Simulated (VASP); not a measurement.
## HgPbSe2: structure and properties in VASP

Aim: relax HgPbSe2, then compute properties on the relaxed cell. The steps: rough relaxation of the start cell, relaxing cell and atoms (MS2), single point with fields (MS2), bands along the symmetry lines (MS2), density of states (MS2), volume scan with MS2, fit for MS2, bands along the symmetry lines (r2SCAN), bands along the symmetry lines (MS2), changed input and total and projected DOS (MS2), changed input. The cell is invented: it takes the structure of a Materials Project entry for CdHgSe2 (space group 115 there), with some of its atoms replaced by other elements, volume scaled by an estimate. It may not be a known or stable phase.

Main program and level: VASP 6.6.1; MS2; plane waves and PAW (Pb_d, Hg, Se), in the first sound run; inputs show where later runs differ.

### 1. The structure

Before any relaxation, the start is as follows. Symmetry: P-4m2, No. 115, tetragonal system. The conventional cell has a = 4.485 Å, b = 4.485 Å, c = 6.330 Å, α = 90.00°, β = 90.00°, γ = 90.00°. Nearest to Pb lie 4 Se at 2.73 Å. Nearest to Hg lie 4 Se at 2.76 Å. Se has 2 Pb at 2.73 Å and 2 Hg at 2.76 Å nearest. It derives from CdHgSe2. it takes the structure of a Materials Project entry for CdHgSe2 (space group 115 there), with some of its atoms replaced by other elements, volume scaled by an estimate. Farther neighbours and most contacts between anions are not listed.

Coordinates:

```cif
data_structure
_symmetry_space_group_name_H-M 'P 1'
_symmetry_Int_Tables_number 1
_cell_length_a 4.4851
_cell_length_b 4.4851
_cell_length_c 6.3298
_cell_angle_alpha 90.000
_cell_angle_beta 90.000
_cell_angle_gamma 90.000
_cell_volume 127.33
loop_
_atom_site_label
_atom_site_type_symbol
_atom_site_fract_x
_atom_site_fract_y
_atom_site_fract_z
_atom_site_occupancy
Pb1 Pb 0.50000 0.50000 0.50000 1
Hg2 Hg 0.00000 0.00000 0.00000 1
Se3 Se 0.50000 0.00000 0.25301 1
Se4 Se 0.00000 0.50000 0.74699 1
```

### 2. Rough relaxation of the start cell

The start is only an estimate, so a cheap relaxation brings it near a minimum before any careful run.

INCAR

```
SYSTEM = HgPbSe2
PREC = Normal
ENCUT = 400
EDIFF = 1E-05
NELM = 60
ISMEAR = 0
SIGMA = 0.05
LREAL = .FALSE.
ALGO = Normal
METAGGA = MS2
LASPH = .TRUE.
NBANDS = 25
LORBIT = 11
LWAVE = .FALSE.
LCHARG = .FALSE.
KPAR = 2
IBRION = 2
NSW = 40
ISIF = 3
EDIFFG = -0.04
```

POSCAR

```
HgPbSe2
1.0
    4.4850830000      0.0000000000      0.0000000000
    0.0000000000      4.4850830000      0.0000000000
    0.0000000000      0.0000000000      6.3298080000
Pb Hg Se
1 1 2
Direct
    0.5000000000      0.5000000000      0.5000000000
    0.0000000000      0.0000000000      0.0000000000
    0.5000000000      0.0000000000      0.2530086400
    0.0000000000      0.5000000000      0.7469913600
```

KPOINTS

```
Automatic mesh
0
Gamma
4 4 3
0 0 0
```

PAW data sets: Pb_d, Hg and Se (PBE family, release 64).

Started as:

```console
$ mpirun -np 2 vasp_std
```

What it wrote:

```text
[banner, memory and clock lines left out]
running    2 mpi-ranks, on    1 nodes
 distrk:  each k-point on    1 cores,    2 groups
 distr:  one band on    1 cores,    1 groups

 POSCAR found type information on POSCAR PbHgSe
 POSCAR found :  3 types and       4 ions
|                                                                             |
|               ----> ADVICE to this user running VASP <----                  |
|                                                                             |
|     You enforced a specific xc type in the INCAR file but a different       |
|     [... a line on the potential file left out ...]
|     I HOPE YOU KNOW WHAT YOU ARE DOING!                                     |
|                                                                             |

 LDA part: xc-table for (None), standard interpolation
 POSCAR, INCAR and KPOINTS ok, starting setup
 FFT: planning ... GRIDC
 FFT: planning ... GRID_SOFT
 FFT: planning ... GRID
 WAVECAR not read
 entering main loop
       N       E                     dE             d eps       ncg     rms          rms(c)
DAV:   1     0.323817415004E+03    0.32382E+03   -0.14489E+04   600   0.115E+03
DAV:   2     0.241218324771E+02   -0.29970E+03   -0.29080E+03   612   0.329E+02
DAV:   3    -0.301469539843E+01   -0.27137E+02   -0.26494E+02   781   0.110E+02
DAV:   4    -0.378167196467E+01   -0.76698E+00   -0.76562E+00   671   0.216E+01
DAV:   5    -0.380457720970E+01   -0.22905E-01   -0.22894E-01   877   0.376E+00    0.160E+01
DAV:   6     0.259399879071E+02    0.29745E+02   -0.58894E+01   667   0.121E+02    0.119E+01
DAV:   7     0.261790812804E+02    0.23909E+00   -0.22043E+00   651   0.158E+01    0.486E+00
DAV:   8     0.262929010940E+02    0.11382E+00   -0.46612E-01   713   0.795E+00    0.169E+00
DAV:   9     0.262988173065E+02    0.59162E-02   -0.71157E-02   774   0.260E+00    0.656E-01
DAV:  10     0.262963193957E+02   -0.24979E-02   -0.99580E-03   663   0.942E-01    0.232E-01
DAV:  11     0.262966735542E+02    0.35416E-03   -0.19412E-03   734   0.458E-01    0.544E-02
DAV:  12     0.262965777614E+02   -0.95793E-04   -0.14852E-04   631   0.811E-02    0.262E-02
DAV:  13     0.262965527853E+02   -0.24976E-04   -0.41791E-05   694   0.621E-02    0.124E-02
DAV:  14     0.262965536645E+02    0.87924E-06   -0.12113E-05   433   0.379E-02
   1 F= 0.26296554E+02 E0= 0.26298125E+02  d E =0.262966E+02
 curvature:   0.00 expect dE= 0.000E+00 dE for cont linesearch  0.000E+00
 trial: gam= 0.00000 g(F)=  0.241E+00 g(S)=  0.456E+00 ort = 0.000E+00 (trialstep = 0.100E+01)
 search vector abs. value=  0.697E+00
 bond charge predicted
       N       E                     dE             d eps       ncg     rms          rms(c)
DAV:   1     0.217377886790E+02   -0.45588E+01   -0.15907E+02   710   0.172E+02    0.174E+01
DAV:   2     0.252516846469E+02    0.35139E+01   -0.92150E+00   700   0.380E+01    0.562E+00
DAV:   3     0.258847436981E+02    0.63306E+00   -0.16449E+00   717   0.144E+01    0.511E+00
DAV:   4     0.259710304273E+02    0.86287E-01   -0.35095E-01   896   0.623E+00    0.877E-01
DAV:   5     0.259752170342E+02    0.41866E-02   -0.26689E-02   715   0.186E+00    0.519E-01
DAV:   6     0.259743265253E+02   -0.89051E-03   -0.69460E-03   651   0.603E-01    0.106E-01
DAV:   7     0.259742149852E+02   -0.11154E-03   -0.65850E-04   694   0.231E-01    0.986E-02
DAV:   8     0.259741448306E+02   -0.70155E-04   -0.86915E-05   645   0.716E-02    0.214E-02
DAV:   9     0.259741338196E+02   -0.11011E-04   -0.25215E-05   570   0.476E-02    0.655E-03
DAV:  10     0.259741315938E+02   -0.22258E-05   -0.25770E-06   369   0.133E-02
   2 F= 0.25974132E+02 E0= 0.25974133E+02  d E =-.322422E+00
[...]
3 F= 0.25973838E+02 E0= 0.25973841E+02  d E =-.322715E+00
[...]
4 F= 0.25862931E+02 E0= 0.25862931E+02  d E =-.110907E+00
[...]
5 F= 0.25779360E+02 E0= 0.25779360E+02  d E =-.194478E+00
[...]
6 F= 0.25774765E+02 E0= 0.25774765E+02  d E =-.199073E+00
[...]
7 F= 0.25774674E+02 E0= 0.25774674E+02  d E =-.199164E+00
 curvature:  -1.38 expect dE=-0.112E-02 dE for cont linesearch -0.632E-05
 ZBRENT: interpolating
 opt :   2.9029  next Energy=    25.774665 (dE=-0.199E+00)
 bond charge predicted
       N       E                     dE             d eps       ncg     rms          rms(c)
DAV:   1     0.257750175339E+02    0.34481E-03   -0.30922E-02   607   0.142E+00    0.118E-01
DAV:   2     0.257747387652E+02   -0.27877E-03   -0.21301E-03   603   0.445E-01    0.706E-02
DAV:   3     0.257747588605E+02    0.20095E-04   -0.11467E-04   712   0.105E-01    0.488E-02
DAV:   4     0.257747595395E+02    0.67901E-06   -0.35062E-05   502   0.607E-02
   8 F= 0.25774760E+02 E0= 0.25774760E+02  d E =-.199079E+00
 curvature:  -1.99 expect dE=-0.127E-02 dE for cont linesearch -0.715E-04
 trial: gam=-0.00597 g(F)=  0.115E-03 g(S)=  0.520E-03 ort =-0.239E-02 (trialstep = 0.137E+01)
 search vector abs. value=  0.669E-03
 reached required accuracy - stopping structural energy minimisation
```

It took 77 s on 2 MPI ranks of AMD EPYC 9R45, shared host; peak memory 0.29 GiB.

Lines that name or quote the potential files are left out of all logs, and their timing lines are given in words.

OUTCAR, selected parts (step 2):

```text
ion  position               nearest neighbor table
   1  0.500  0.500  0.500-   3 2.73   4 2.73   3 2.73   4 2.73
   2  0.000  0.000  0.000-   3 2.76   4 2.76   4 2.76   3 2.76
   3  0.500  0.000  0.253-   1 2.73   1 2.73   2 2.76   2 2.76
   4  0.000  0.500  0.747-   1 2.73   1 2.73   2 2.76   2 2.76

  LATTYP: Found a simple tetragonal cell.
 ALAT       =     4.4850830000
 C/A-ratio  =     1.4113023103

 Subroutine GETGRP returns: Found  8 space group operations
 (whereof  8 operations were pure point group operations)

The static configuration has the point symmetry D_2d.

 Found     12 irreducible k-points:

   k-points           NKPTS =     12   k-points in BZ     NKDIM =     12   number of bands    NBANDS=     25

   dimension x,y,z NGX =    24 NGY =   24 NGZ =   32
   dimension x,y,z NGXF=    48 NGYF=   48 NGZF=   64

   ENCUT  =  400.0 eV  29.40 Ry    5.42 a.u.   7.31  7.31 10.32*2*pi/ulx,y,z

   NELECT =      38.0000    total number of electrons

 k-points in reciprocal lattice and weights: Automatic mesh
   0.00000000  0.00000000  0.00000000       0.021
   0.25000000  0.00000000  0.00000000       0.083
   0.50000000  0.00000000  0.00000000       0.042
   0.25000000  0.25000000  0.00000000       0.083
   0.50000000  0.25000000  0.00000000       0.083
   0.50000000  0.50000000  0.00000000       0.021
   0.00000000  0.00000000  0.33333333       0.042
   0.25000000  0.00000000  0.33333333       0.167
   0.50000000  0.00000000  0.33333333       0.083
   0.25000000  0.25000000  0.33333333       0.167
   0.50000000  0.25000000  0.33333333       0.167
   0.50000000  0.50000000  0.33333333       0.042

 average (electrostatic) potential at core
       1 -96.7361       2 -42.3420       3 -57.6698       4 -57.6698

 E-fermi :   2.0300

 k-point     1 :       0.0000    0.0000    0.0000
  band No.  band energies     occupation
    ...
     15      -0.7866      2.00000
     16      -0.7866      2.00000
     17       0.8788      2.00000
     18       1.0401      2.00000
     19       1.0401      2.00000
     20       3.1265      0.00000
     21       3.5574      0.00000
     22       4.9189      0.00000
     23       4.9189      0.00000
     24       5.8431      0.00000
    ...

 k-point     2 :       0.2500    0.0000    0.0000
  band No.  band energies     occupation
    ...
     15      -1.3289      2.00000
     16      -0.4935      2.00000
     17       0.3034      2.00000
     18       0.8638      2.00000
     19       1.3496      2.00000
     20       3.5231      0.00000
     21       4.2072      0.00000
     22       5.0568      0.00000
     23       5.0961      0.00000
     24       6.7062      0.00000
    ...

 k-point     3 :       0.5000    0.0000    0.0000
  band No.  band energies     occupation
    ...
     15      -1.3610      2.00000
     16      -0.5474      2.00000
     17      -0.0151      2.00000
     18       0.4941      2.00000
     19       1.6329      2.00000
     20       3.7161      0.00000
     21       4.8864      0.00000
     22       4.9403      0.00000
     23       5.3068      0.00000
     24       7.2192      0.00000
    ...

  Total       -0.1464874     -0.1464874     -0.0142797      0.0000000      0.0000000     -0.0000000
  in kB       -1.7129637     -1.7129637     -0.1669806      0.0000000      0.0000000     -0.0000000
  external PRESSURE =      -1.1976360 kB  Pullay stress =       0.0000000 kB

  energy-cutoff  :      400.00
  volume of cell :      137.01
      direct lattice vectors                 reciprocal lattice vectors
     4.596153665  0.000000000  0.000000000     0.217573230  0.000000000  0.000000000
     0.000000000  4.596153665 -0.000000000     0.000000000  0.217573230  0.000000000
    -0.000000000  0.000000000  6.485952206     0.000000000  0.000000000  0.154179366

 POSITION                                       TOTAL-FORCE (eV/Angst)
 -----------------------------------------------------------------------------------
      2.29808      2.29808      3.24298         0.000000      0.000000      0.000000
      0.00000      0.00000      0.00000         0.000000     -0.000000      0.000000
      2.29808      0.00000      1.39219        -0.000000     -0.000000      0.034554
     -0.00000      2.29808      5.09376         0.000000     -0.000000     -0.034554
 -----------------------------------------------------------------------------------
    total drift:                                0.000000      0.000000     -0.000000

  FREE ENERGIE OF THE ION-ELECTRON SYSTEM (eV)
  ---------------------------------------------------
  free  energy   TOTEN  =        25.7747595395 eV

  energy  without entropy=       25.7747595396  energy(sigma->0) =       25.77475954

 reached required accuracy - stopping structural energy minimisation

 total charge
# of ion       s       p       d       tot
------------------------------------------
    1        1.573   0.579   9.815  11.967
    2        0.695   0.360   9.375  10.430
    3        1.469   2.340   0.021   3.830
    4        1.469   2.340   0.021   3.830
--------------------------------------------------
tot          5.206   5.618  19.233  30.057

[... 3 further parts left out ...]
```

CONTCAR:

```
HgPbSe2
   1.00000000000000
     4.5961536652229320    0.0000000000000000    0.0000000000000000
     0.0000000000000000    4.5961536652229320   -0.0000000000000000
    -0.0000000000000000    0.0000000000000000    6.4859522063673030
  Pb              Hg              Se
     1     1     2
Direct
     0.5000000000000000    0.5000000000000000    0.5000000000000000
     0.0000000000000000    0.0000000000000000    0.0000000000000000
     0.5000000000000000    0.0000000000000000    0.2146467598461403
     0.0000000000000000    0.5000000000000000    0.7853532401538597
```

The gap is read on the k-mesh alone, so it is an upper bound where the band edges lie off the mesh. This relaxation is a rough one on cheap settings, only to bring the start near its minimum. The PAW data sets were made with PBE, which is usual practice but a small mismatch for other functionals. The run keeps the 8 symmetry operations of its start, so it cannot find a distortion of lower symmetry.

Relaxation path:

| step | energy less that of the first step (eV) | largest force (eV/Å) | pressure (GPa) | volume (Å³) |
| --- | --- | --- | --- | --- |
| 1 | 0.0000 | 1.5803 | 4.46 | 127.33 |
| 2 | -0.3224 | 0.9038 | -1.42 | 144.37 |
| 3 | -0.3227 | 0.9346 | -1.30 | 143.63 |
| 4 | -0.4336 | 0.6378 | -1.00 | 141.35 |
| 5 | -0.5172 | 0.1761 | 0.17 | 136.23 |
| 6 | -0.5218 | 0.0083 | -0.14 | 137.27 |
| 7 | -0.5219 | 0.0117 | -0.15 | 137.14 |
| 8 | -0.5218 | 0.0346 | -0.12 | 137.01 |

```
conventional cell, symmetrised  before  after  change
                         a (Å)   4.485  4.596  +2.5 %
                         b (Å)   4.485  4.596  +2.5 %
                         c (Å)   6.330  6.486  +2.5 %
              volume (Å³/atom)   31.83  34.25  +7.6 %
```

The atoms that moved most (Å, as changes of fractional coordinates times the final cell):

```
atom     dx     dy      dz  length
 Se3  0.000  0.000  -0.249   0.249
 Se4  0.000  0.000   0.249   0.249
```

Final coordinates:

```xyz
4
Lattice="4.5962 0.0000 0.0000 0.0000 4.5962 0.0000 0.0000 0.0000 6.4860" Properties=species:S:1:pos:R:3 pbc="T T T"
Pb    2.2981    2.2981    3.2430
Hg    0.0000    0.0000    0.0000
Se    2.2981    0.0000    1.3922
Se    0.0000    2.2981    5.0938
```

A gap read on the k-mesh alone can miss the band edges.

Numbers from this step:

* electrons: 38
* bands: 25
* irreducible k-points: 12
* symmetry operations: 8
* free energy (TOTEN): 25.77 eV
* Fermi energy: 2.03 eV
* pressure: -0.1198 GPa
* metallic: no
* valence top at k: 0.5, 0.5, 0.3333
* conduction bottom at k: 0.5, 0, 0.3333
* least direct gap at k: 0, 0, 0.3333
* SCF cycles over all ionic steps: 60
* gap on the k-mesh: 0.8601 eV
* least direct gap on the k-mesh: 1.344 eV

It ends with a largest force of 0.035 eV/Å and a pressure of -0.12 GPa.

(Continued in part 2 of 7.)

[Lines on the potential files, build, host, timing and source positions are cut from VASP's logs without a mark.]

[Logs are printed without paths, hosts, clocks, repeated set-up lines and the standing remarks that a program may print on its own settings, such as how far it seeks lower states.]

[Hosts, paths, dates, database ids (printed as entryN), source tags and the programs' standing remarks are cut or masked in the printed files.]

[A measured line is paired with the nearest computed mode of its activity, which favours agreement.]

[In band tables of VASP the shares of atoms and orbitals are scaled to a sum of 1 inside the atoms' spheres.]
